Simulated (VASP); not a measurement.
# Cs2LiSbCl6 (Fm-3m) in VASP: notebook, part 2 of 2

VASP 6.6.1. Earlier steps stand in the parts before.

### 3 Relaxation of cell and atoms, PBEsol

This run uses another cell than the first one, of 30.32 Å³/atom.

File INCAR:

```
PREC = Accurate
ENCUT = 600
EDIFF = 1E-7
ISMEAR = 0
SIGMA = 0.02
LREAL = False
LASPH = True
NELM = 100
ALGO = Normal
ISIF = 3
LWAVE = False
LCHARG = False
GGA = PS
IBRION = 2
NSW = 100
EDIFFG = -0.005
```

File KPOINTS:

```
Automatic mesh
0
Gamma
  4 4 4
```

File POSCAR:

```
Cs2LiSbCl6
1.0
    0.0000000000      5.3322130000      5.3322130000
    5.3322130000      0.0000000000      5.3322130000
    5.3322130000      5.3322130000      0.0000000000
Cs Li Sb Cl
2 1 1 6
Direct
    0.7500000000      0.7500000000      0.7500000000
    0.2500000000      0.2500000000      0.2500000000
    0.5000000000      0.5000000000      0.5000000000
    0.0000000000      0.0000000000      0.0000000000
    0.7491910000      0.2508090000      0.2508090000
    0.2508090000      0.2508090000      0.7491910000
    0.2508090000      0.7491910000      0.7491910000
    0.2508090000      0.7491910000      0.2508090000
    0.7491910000      0.2508090000      0.7491910000
    0.7491910000      0.7491910000      0.2508090000
```

Potentials or basis: VASP PAW PBE potentials, release 64 (Cs_sv, Li_sv, Sb, Cl).

Launch:

```sh
$ cat potpaw_PBE.64/Cs_sv/POTCAR potpaw_PBE.64/Li_sv/POTCAR potpaw_PBE.64/Sb/POTCAR potpaw_PBE.64/Cl/POTCAR > POTCAR
$ mpirun -np 1 vasp_std > vasp.out
```

OUTCAR:

```text
PREC = Accurate
   ENCUT = 600
   EDIFF = 1E-7
   ISMEAR = 0
   LREAL = False
   LASPH = True
   NELM = 100
   ISIF = 3
   GGA = PS
   IBRION = 2
   NSW = 100
   EDIFFG = -0.005

 ion  position               nearest neighbor table
   1  0.750  0.750  0.750-
   2  0.250  0.250  0.250-
   3  0.500  0.500  0.500-
   4  0.000  0.000  0.000-   5 2.67   6 2.67   7 2.67   8 2.67   9 2.67  10 2.67
   5  0.749  0.251  0.251-   4 2.67
   6  0.251  0.251  0.749-   4 2.67
   7  0.251  0.749  0.749-   4 2.67
   8  0.251  0.749  0.251-   4 2.67
   9  0.749  0.251  0.749-   4 2.67
  10  0.749  0.749  0.251-   4 2.67

  LATTYP: Found a face centered cubic cell.
 ALAT       =    10.6644260000

  Lattice vectors:

 A1 = (   0.0000000000,   5.3322130000,   5.3322130000)
 A2 = (   5.3322130000,   0.0000000000,   5.3322130000)
 A3 = (   5.3322130000,   5.3322130000,   0.0000000000)

Analysis of symmetry for initial positions (statically):
=====================================================================
 Subroutine PRICEL returns:
 Original cell was already a primitive cell.

[... 153 lines left out ...]
 Gauss-broadening in eV      SIGMA  =   0.02
  energy-cutoff  :      600.00
  volume of cell :      303.22
 maximum number of plane-waves:     10140
   NGX = 31   NGY = 31   NGZ = 31

--------------------------------------- Ionic step        1  -------------------------------------------

 number of electron      67.9999982 magnetization

 Free energy of the ion-electron system (eV)
  ---------------------------------------------------
  ext. energy  EPLUGINS =         0.00000000
  ---------------------------------------------------
  free energy    TOTEN  =       -35.93775299 eV

  energy without entropy =      -35.93775299  energy(sigma->0) =      -35.93775299

------------------------ aborting loop because EDIFF is reached ----------------------------------------

  FORCE on cell =-STRESS in cart. coord.  units (eV):
  Direction    XX          YY          ZZ          XY          YZ          ZX
  --------------------------------------------------------------------------------------
  -------------------------------------------------------------------------------------
  Total       -2.9674728     -2.9674728     -2.9674728     -0.0000000     -0.0000000      0.0000000
  in kB      -15.6799569    -15.6799569    -15.6799569     -0.0000000     -0.0000000      0.0000000
  external PRESSURE =     -15.6799569 kB  Pullay stress =       0.0000000 kB
[... 163 lines left out ...]
--------------------------------------- Ionic step        5  -------------------------------------------

 number of electron      68.0000004 magnetization

 Free energy of the ion-electron system (eV)
  ---------------------------------------------------
  ext. energy  EPLUGINS =         0.00000000
  ---------------------------------------------------
  free energy    TOTEN  =       -36.04241848 eV

  energy without entropy =      -36.04241848  energy(sigma->0) =      -36.04241848

 E-fermi :   1.4926     XC(G=0):  -8.6228

 val. band max:        1.3002590192   @ k =   0.5000   0.5000   0.0000
 cond. band min:       4.1532988337   @ k =   0.5000   0.0000   0.0000
 fundamental gap:      2.8530398145
 Fermi energy:         1.4926475590

 k-point     1 :       0.0000    0.0000    0.0000
  band No.  band energies     occupation
      1     -42.9167      2.00000
      2     -18.5124      2.00000
      3     -18.4898      2.00000
      4     -13.2947      2.00000
      5     -12.6453      2.00000
      6     -12.6453      2.00000
[... 370 lines left out ...]
  FREE ENERGIE OF THE ION-ELECTRON SYSTEM (eV)
  ---------------------------------------------------
  free  energy   TOTEN  =       -36.0424184765 eV

  energy  without entropy=      -36.0424184765  energy(sigma->0) =      -36.04241848

 reached required accuracy - stopping structural energy minimisation
```

OSZICAR:

```text
N       E                     dE             d eps       ncg     rms          rms(c)
DAV:   1     0.572893112071E+03    0.57289E+03   -0.30409E+04   640   0.163E+03
DAV:   2     0.277764607775E+02   -0.54512E+03   -0.53250E+03   888   0.282E+02
DAV:   3    -0.342042645650E+02   -0.61981E+02   -0.61772E+02   760   0.110E+02
[... 55 lines left out ...]
DAV:   5    -0.360424300009E+02    0.65360E-04   -0.11755E-03   736   0.147E-01    0.595E-02
DAV:   6    -0.360424092134E+02    0.20788E-04   -0.19619E-04   704   0.579E-02    0.333E-02
DAV:   7    -0.360424170167E+02   -0.78033E-05   -0.20913E-05   816   0.203E-02    0.150E-02
DAV:   8    -0.360424184319E+02   -0.14153E-05   -0.42645E-06   824   0.873E-03    0.396E-03
DAV:   9    -0.360424184765E+02   -0.44583E-07   -0.72092E-07   800   0.342E-03
   5 F= -.36042418E+02 E0= -.36042418E+02  d E =-.229733E-01
```

It took 6 min on 1 thread of Intel Xeon Platinum 8488C (Sapphire Rapids), shared host; peak memory 0.62 GiB.

Results:

```yaml
Free_energy: -36.0424 eV
Relaxed_volume: 28.10 Å³/atom
Relaxed_cell: a = 7.352 Å, b = 7.352 Å, c = 7.352 Å, α = 60.00°, β = 60.00°, γ = 60.00°
Space_group_after_relaxing_to_0.1_Å: Fm-3m (No. 225)
Energy_gained_by_relaxing: 10.5 meV/atom
Ionic_steps: 5
Pressure_after_relaxing: 0.0 GPa
Largest_force_after_relaxing: 0.005 eV/Å
Band_gap_on_the_k_mesh: 2.85 eV (least direct gap 3.26 eV)
```

Forces on the atoms (eV/Å):
```
Cs   0.000  0.000  0.000
Cs   0.000  0.000  0.000
Li   0.000  0.000  0.000
Sb   0.000  0.000  0.000
Cl  -0.005  0.000  0.000
Cl   0.000  0.000 -0.005
Cl   0.005  0.000  0.000
Cl   0.000 -0.005  0.000
Cl   0.000  0.005  0.000
Cl   0.000  0.000  0.005
```

The path:
```csv
step,energy change (eV),largest force (eV/Å),pressure (GPa),volume (Å³)
1,0.0000,0.1122,-1.57,303.22
2,-0.0792,0.1478,-0.37,290.38
3,-0.0817,0.2050,-0.09,287.86
4,-0.0930,0.1480,-0.07,285.96
5,-0.1047,0.0049,0.03,281.04
```

Final structure:
```
Cs Li Sb Cl
1.0
     0.00000    5.19889    5.19889
     5.19889    0.00000    5.19889
     5.19889    5.19889    0.00000
Cs Li Sb Cl
2 1 1 6
Direct
  0.75000 0.75000 0.75000
  0.25000 0.25000 0.25000
  0.50000 0.50000 0.50000
  0.00000 0.00000 0.00000
  0.74643 0.25357 0.25357
  0.25357 0.25357 0.74643
  0.25357 0.74643 0.74643
  0.25357 0.74643 0.25357
  0.74643 0.25357 0.74643
  0.74643 0.74643 0.25357
```

Caveat: the cutoff is under 1.25 times the usual one of these potentials, so pressure, stress and relaxed cells hold a basis-set (Pulay) error; the PAW data sets were made with another functional, which shifts forces and pressure a little; spin-orbit coupling is left out, which moves the levels of the heavy elements.

### 4 Single point, PBEsol

File INCAR:

```
SYSTEM = Cs2LiSbCl6
PREC     = Accurate       ! precision mode
ENCUT    = 520            ! plane-wave cutoff, eV
EDIFF    = 1E-6           ! SCF threshold, eV
ISMEAR   = 0              ! smearing method
SIGMA    = 0.05           ! smearing width, eV
LREAL    = .False.        ! projectors in reciprocal space
LASPH    = .True.         ! aspherical terms in the spheres
NELM     = 100            ! most SCF steps
ALGO     = Normal         ! electronic algorithm
ISIF     = 2              ! what is computed and relaxed
LWAVE    = .False.        ! write WAVECAR
LCHARG   = .True.         ! write CHGCAR
GGA      = PS             ! functional
LELF     = .True.         ! ELF
LVHAR    = .True.       
NBANDS   = 45             ! bands
```

File KPOINTS:

```
Automatic mesh
0
Gamma
  4 4 4
  0 0 0
```

File POSCAR:

```
Cs2LiSbCl6
1.0
    0.0000000000      5.2046216727      5.2046216727
    5.2046216727      0.0000000000      5.2046216727
    5.2046216727      5.2046216727      0.0000000000
Cs Li Sb Cl
2 1 1 6
Direct
    0.7500000000      0.7500000000      0.7500000000
    0.2500000000      0.2500000000      0.2500000000
    0.5000000000      0.5000000000      0.5000000000
    0.0000000000      0.0000000000      0.0000000000
    0.7465671911      0.2534328089      0.2534328089
    0.2534328089      0.2534328089      0.7465671911
    0.2534328089      0.7465671911      0.7465671911
    0.2534328089      0.7465671911      0.2534328089
    0.7465671911      0.2534328089      0.7465671911
    0.7465671911      0.7465671911      0.2534328089
```

Launch:

```sh
$ cat potpaw_PBE.64/Cs_sv/POTCAR potpaw_PBE.64/Li_sv/POTCAR potpaw_PBE.64/Sb/POTCAR potpaw_PBE.64/Cl/POTCAR > POTCAR
$ mpirun -np 1 vasp_std > vasp.out
```

Wall time 1.7 min (1 thread of Intel Xeon Platinum 8488C (Sapphire Rapids), shared host); peak memory 0.45 GiB.

It converged, with:

- Free energy: -36.0389 eV
- Largest force: 0.008 eV/Å
- Band gap on the k mesh: 2.86 eV (least direct gap 3.26 eV)

Forces on the atoms (eV/Å):
```
Cs   0.000  0.000  0.000
Cs   0.000  0.000  0.000
Li   0.000  0.000  0.000
Sb   0.000  0.000  0.000
Cl  -0.008  0.000  0.000
Cl   0.000  0.000 -0.008
Cl   0.008  0.000  0.000
Cl   0.000 -0.008  0.000
Cl   0.000  0.008  0.000
Cl   0.000  0.000  0.008
```

Levels at points of the mesh, in eV from the valence-band top:
```csv
k point,band 31,band 32,band 33,band 34,band 35,band 36,band 37,band 38
"(0.00, 0.00, 0.00)",-1.28,-1.08,-1.08,-1.08,2.99,2.99,2.99,4.85
"(0.50, 0.00, 0.00)",-1.40,-1.38,-1.38,-0.40,2.86,4.01,4.01,6.16
"(0.50, 0.50, 0.00)",-1.67,-1.67,-1.10,0.00,3.52,3.52,3.88,6.27
```

Caveat: the cutoff is under 1.25 times the usual one of these potentials, so pressure, stress and relaxed cells hold a basis-set (Pulay) error; the PAW data sets were made with another functional, which shifts forces and pressure a little; spin-orbit coupling is left out, which moves the levels of the heavy elements. A k mesh can miss the band edges.

### 5 The runs side by side

| task | cell | cutoff (eV) | smearing | gap on the mesh (eV) | largest force (eV/Å) |
| --- | --- | --- | --- | --- | --- |
| single point | a = 7.360 Å, angles 60.0°, 10 atoms, atomic positions A | 520 | gaussian 0.02 eV | 2.86 | 0.01 |
| relaxation of cell and atoms | relaxed from a = 7.541 Å, angles 60.0°, 10 atoms, atomic positions B | 600 | gaussian 0.02 eV | 2.85 | - |
| single point | a = 7.360 Å, angles 60.0°, 10 atoms, atomic positions A | 520 | gaussian 0.05 eV | 2.86 | 0.01 |

Alike in all rows: level PBEsol; potentials or basis VASP PAW PBE potentials, release 64 (Cs_sv, Li_sv, Sb, Cl); no spin polarisation; k mesh 4 × 4 × 4.

Caveats: the cutoff is under 1.25 times the usual one of these potentials, so pressure, stress and relaxed cells hold a basis-set (Pulay) error; the PAW data sets were made with another functional, which shifts forces and pressure a little; spin-orbit coupling is left out, which moves the levels of the heavy elements.

Absolute energies hang on the potentials; compare differences alone.
